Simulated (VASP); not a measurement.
# Sr2CuCN2O2 (P1) in VASP: single point with LDA

Aim: the single point of Sr2CuCN2O2 with LDA.

Everything below comes from runs of VASP 6.6.1. Logs are shortened: lines on timing, memory, paths and dates and some standing lists are left out, and cuts for length are marked.

### 1 The structure

The typed cell holds 8 atoms: a = 3.820 Å, b = 3.830 Å, c = 8.046 Å, α = 88.55°, β = 90.75°, γ = 90.57°.

The cell comes from a database or a generator and needn't be the stable form of this composition.

### 2 Single point, LDA

File INCAR:

```
PREC = Accurate ; ENCUT = 520
EDIFF = 1E-6 ; ISMEAR = -1
SIGMA = 0.1 ; LREAL = F
LASPH = T ; NELM = 100
ALGO = Normal ; ISIF = 2
LWAVE = F ; LCHARG = F
GGA = CA ; NBANDS = 38
```

File KPOINTS:

```
Automatic mesh
0
Gamma
  4 4 2
  0.5 0.5 0.5
```

File POSCAR:

```
Sr2CuCN2O2
1.0
    3.8198000000     -0.0189000000     -0.0246000000
   -0.0189000000      3.8301000000      0.0479000000
   -0.0524000000      0.1021000000      8.0454000000
Sr Cu C N O
2 1 1 2 2
Direct
    0.4830000000      0.4983000000      0.7134000000
    0.4665000000      0.4969000000      0.2938000000
    0.0164000000      0.0115000000      0.4932000000
    0.0124000000      0.0032000000      0.0095000000
    0.9967000000      0.0073000000      0.8556000000
    0.9837000000      0.9915000000      0.1512000000
    0.0049000000      0.4956000000      0.4943000000
    0.4880000000      0.9944000000      0.5084000000
```

Potentials or basis: VASP PAW LDA potentials, release 64 (Sr_sv, Cu, C, N, O).

The run is started by

```console
> cat potpaw_LDA.64/Sr_sv/POTCAR potpaw_LDA.64/Cu/POTCAR potpaw_LDA.64/C/POTCAR potpaw_LDA.64/N/POTCAR potpaw_LDA.64/O/POTCAR > POTCAR
> mpirun -np 1 vasp_std > vasp.out
```

OUTCAR:

```text
PREC = Accurate
   ENCUT = 520
   EDIFF = 1E-6
   ISMEAR = -1
   LREAL = F
   LASPH = T
   NELM = 100
   ISIF = 2
   GGA = CA

 ion  position               nearest neighbor table
   1  0.483  0.498  0.713-   8 2.48   7 2.52   8 2.57   7 2.68   5 2.86   5 2.93   5 2.97   5 2.99
                             3 3.13   3 3.16   3 3.32   3 3.33   2 3.38   4 3.51   2 4.67   2 5.04
   2  0.467  0.497  0.294-   7 2.41   8 2.55   7 2.60   8 2.60   6 2.87   6 2.91   6 2.95   3 2.97
                             6 3.04   3 3.12   3 3.21   3 3.30   1 3.38   4 3.43   4 3.44   1 4.67
   3  0.016  0.011  0.493-   8 1.81   7 1.86   7 1.98   8 2.02   2 2.97   2 3.12   1 3.13   1 3.16
                             2 3.21   2 3.30   1 3.32   1 3.33
   4  0.012  0.003  0.010-   6 1.15   5 1.24   2 3.43   2 3.44   1 3.51
   5  0.997  0.007  0.856-   4 1.24   1 2.86   1 2.93   1 2.97   1 2.99
   6  0.984  0.992  0.151-   4 1.15   2 2.87   2 2.91   2 2.95   2 3.04
   7  0.005  0.496  0.494-   3 1.86   3 1.98   2 2.41   1 2.52   2 2.60   1 2.68
   8  0.488  0.994  0.508-   3 1.81   3 2.02   1 2.48   2 2.55   1 2.57   2 2.60

  LATTYP: Found a triclinic cell.
 ALAT       =     3.8304461398
 B/A-ratio  =     1.4052208777
 C/A-ratio  =     2.1005956370
 COS(alpha) =     0.0087142987
 COS(beta)  =     0.0252239758
 COS(gamma) =     0.7045622241

  Lattice vectors:

 A1 = (   0.0189000000,  -3.8301000000,  -0.0479000000)
 A2 = (  -3.8009000000,  -3.8112000000,  -0.0233000000)
 A3 = (   0.0524000000,  -0.1021000000,  -8.0454000000)

Analysis of symmetry for initial positions (statically):
=====================================================================
 Subroutine PRICEL returns:
 Original cell was already a primitive cell.

 Routine SETGRP: Setting up the symmetry group for a
 triclinic supercell.

 Subroutine GETGRP returns: Found  1 space group operations
 (whereof  1 operations were pure point group operations)
 out of a pool of  2 trial point group operations.

The static configuration has the point symmetry C_1 .

Analysis of symmetry for dynamics (positions and initial velocities):
=====================================================================
 Subroutine PRICEL returns:
 Original cell was already a primitive cell.

 Routine SETGRP: Setting up the symmetry group for a
 triclinic supercell.

 Subroutine GETGRP returns: Found  1 space group operations
 (whereof  1 operations were pure point group operations)
 out of a pool of  2 trial point group operations.

The dynamic configuration has the point symmetry C_1 .

[... 106 lines left out ...]
   NFREE  =      0    steps in history (QN), initial steepest desc. (CG)
   ISIF   =      2    stress and relaxation
   ISYM   =      2    0-nonsym 1-usesym 2-fastsym
   POTIM  = 0.5000    time-step for ionic-motion
   TEBEG  =    0.0;   TEEND  =   0.0 temperature during run
   PSTRESS=    0.0 pullay stress
   NELECT =      57.0000    total number of electrons
   NUPDOWN=      -1.0000    fix difference up-down
   EMIN   =  10.00;   EMAX   =-10.00  energy-range for DOS
   EFERMI =   0.00;   METHOD = LEGACY
   ISMEAR =    -1;   SIGMA  =   0.10  broadening in eV -4-tet -1-fermi 0-gaus
   EFERMI_NEDOS =   21; number of points for ismear=-14 and -15
   IALGO  =     38    algorithm
   IMIX   =      4    mixing-type and parameters
     AMIX     =   0.40;   BMIX     =  1.00
     AMIX_MAG =   1.60;   BMIX_MAG =  1.00
  volume/ion in A,a.u.               =      14.71        99.27
  Fermi-wavevector in a.u.,A,eV,Ry     =   1.285680  2.429582 22.490054  1.652972
  Thomas-Fermi vector in A             =   2.417800
   LORBIT       =      0    0 simple, 1 ext, 2 COOP (PROOUT), +10 PAW based schemes
   GGA     = CA    functional components
   LHFCALC =     F    Hartree Fock is set to
   AEXX    =    0.0000 exact exchange contribution
   IVDW    =     0    specifies the selected vdW correction
   LEPSILON=     F    determine dielectric tensor
   LRPA    =     F    only Hartree local field effects (RPA)
 non-spin polarized calculation
  energy-cutoff  :      520.00
  volume of cell :      117.68
 maximum number of plane-waves:      3181
   NGX = 15   NGY = 15   NGZ = 29

 number of electron      56.9999999 magnetization

 Free energy of the ion-electron system (eV)
  ---------------------------------------------------
  ext. energy  EPLUGINS =         0.00000000
  ---------------------------------------------------
  free energy    TOTEN  =       -58.04518216 eV

  energy without entropy =      -57.97649588  energy(sigma->0) =      -58.01083902

 E-fermi :   2.8743     XC(G=0): -10.2845

 val. band max:        2.8576828487   @ k =   0.3750  -0.1250   0.2500
 cond. band min:       2.8962575598   @ k =   0.1250   0.3750   0.2500
 fundamental gap:      0.0385747111
 Fermi energy:         2.8742568427

 k-point     1 :       0.1250    0.1250    0.2500
  band No.  band energies     occupation
      1     -31.0700      2.00000
      2     -30.8273      2.00000
      3     -15.9275      2.00000
      4     -15.7994      2.00000
      5     -14.3546      2.00000
      6     -13.5626      2.00000
[... 645 lines left out ...]
     37       9.3315      0.00000
     38       9.4354      0.00000

------------------------ aborting loop because EDIFF is reached ----------------------------------------

  FORCE on cell =-STRESS in cart. coord.  units (eV):
  Direction    XX          YY          ZZ          XY          YZ          ZX
  --------------------------------------------------------------------------------------
  -------------------------------------------------------------------------------------
  Total       -3.0586391     -3.6557018      9.4889516      0.2852333     -0.9253563     -1.1497580
  in kB      -41.6426015    -49.7714595    129.1896867      3.8833797    -12.5984935    -15.6536650
  external PRESSURE =      12.5918753 kB  Pullay stress =       0.0000000 kB

 VOLUME and BASIS-vectors are now :
 -----------------------------------------------------------------------------
  energy-cutoff  :      520.00
  volume of cell :      117.68
      direct lattice vectors                 reciprocal lattice vectors
     3.819800000 -0.018900000 -0.024600000     0.261810977  0.001270808  0.001689058
    -0.018900000  3.830100000  0.047900000     0.001270794  0.261137401 -0.003305683
    -0.052400000  0.102100000  8.045400000     0.000792960 -0.001550851  0.124319474

 POSITION                                       TOTAL-FORCE (eV/Angst)
 -----------------------------------------------------------------------------------
      1.79816      1.97225      5.75158         0.289981     -0.088662      0.273991
      1.75715      1.92436      2.37606         0.538688      0.204331     -0.196440
      0.03658      0.09409      3.96814        -2.070226     -1.041083      0.266656
      0.04681      0.01299      0.07628        -0.372791     -0.001029     -8.408943
      3.76222      0.09648      6.85948         0.592134      0.103296     -1.076817
      3.73088      3.79439      1.23976        -0.285611     -0.111747      9.342229
     -0.01655      1.94857      4.00046        -0.414227      0.819538      0.073411
      1.81863      3.85134      4.12591         1.722052      0.115355     -0.274088
 -----------------------------------------------------------------------------------
    total drift:                               -0.000626     -0.000993     -0.000622

  FREE ENERGIE OF THE ION-ELECTRON SYSTEM (eV)
  ---------------------------------------------------
  free  energy   TOTEN  =       -58.0451821617 eV

  energy  without entropy=      -57.9764958768  energy(sigma->0) =      -58.01083902
```

OSZICAR:

```text
N       E                     dE             d eps       ncg     rms          rms(c)
DAV:   1     0.571491166437E+03    0.57149E+03   -0.26775E+04  1216   0.160E+03
DAV:   2     0.129286494569E+02   -0.55856E+03   -0.52436E+03  1324   0.422E+02
DAV:   3    -0.652322749745E+02   -0.78161E+02   -0.76759E+02  1784   0.154E+02
DAV:   4    -0.690755805283E+02   -0.38433E+01   -0.38167E+01  1864   0.314E+01
DAV:   5    -0.692635811780E+02   -0.18800E+00   -0.18783E+00  1932   0.548E+00    0.306E+01
DAV:   6    -0.617519983980E+02    0.75116E+01   -0.82949E+01  1802   0.102E+02    0.238E+01
DAV:   7    -0.582659592046E+02    0.34860E+01   -0.20409E+01  1704   0.955E+01    0.153E+01
DAV:   8    -0.580798105182E+02    0.18615E+00   -0.52683E+00  1912   0.216E+01    0.483E+00
DAV:   9    -0.580533210735E+02    0.26489E-01   -0.53472E-01  1690   0.517E+00    0.125E+00
DAV:  10    -0.580452378045E+02    0.80833E-02   -0.13670E-01  1928   0.316E+00    0.497E-01
DAV:  11    -0.580447120716E+02    0.52573E-03   -0.19208E-02  1722   0.141E+00    0.253E-01
DAV:  12    -0.580451604816E+02   -0.44841E-03   -0.47126E-03  1644   0.386E-01    0.137E-01
DAV:  13    -0.580451494808E+02    0.11001E-04   -0.83871E-04  1810   0.306E-01    0.398E-02
DAV:  14    -0.580451807073E+02   -0.31226E-04   -0.25867E-04  1570   0.929E-02    0.217E-02
DAV:  15    -0.580451813063E+02   -0.59901E-06   -0.40059E-05  1834   0.499E-02    0.945E-03
DAV:  16    -0.580451821617E+02   -0.85542E-06   -0.84538E-06  1578   0.246E-02
   1 F= -.58045182E+02 E0= -.58010839E+02  d E =-.686863E-01
```

Run time: 75 s. Hardware: 1 thread of Intel Xeon Platinum 8559C (Emerald Rapids), shared host; peak memory 0.22 GiB.

What came out:

```yaml
Free_energy: -58.0452 eV
Pressure: 1.3 GPa
Largest_force: 9.347 eV/Å
Band_gap_on_the_k_mesh: none (metal or under the smearing width)
```

Forces in eV/Å, atoms in the order of the input:
```
Sr   0.290 -0.089  0.274
Sr   0.539  0.204 -0.196
Cu  -2.070 -1.041  0.267
C   -0.373 -0.001 -8.409
N    0.592  0.103 -1.077
N   -0.286 -0.112  9.342
O   -0.414  0.820  0.073
O    1.722  0.115 -0.274
```

Stress tensor (GPa, compression positive):
```
-4.16  0.39 -1.57
 0.39 -4.98 -1.26
-1.57 -1.26 12.92
```

Caveat: the k mesh is coarse (spacing up to 0.41 Å⁻¹), so the values aren't converged; the standard files for N, O and F lose accuracy on very short bonds; an odd number of electrons without spin polarisation forces a metal; a magnetic or distorted state may lie lower; the run has no spin polarisation; semilocal functionals often make such compounds metallic where correlation or magnetic order opens a gap, which also shifts bond lengths.
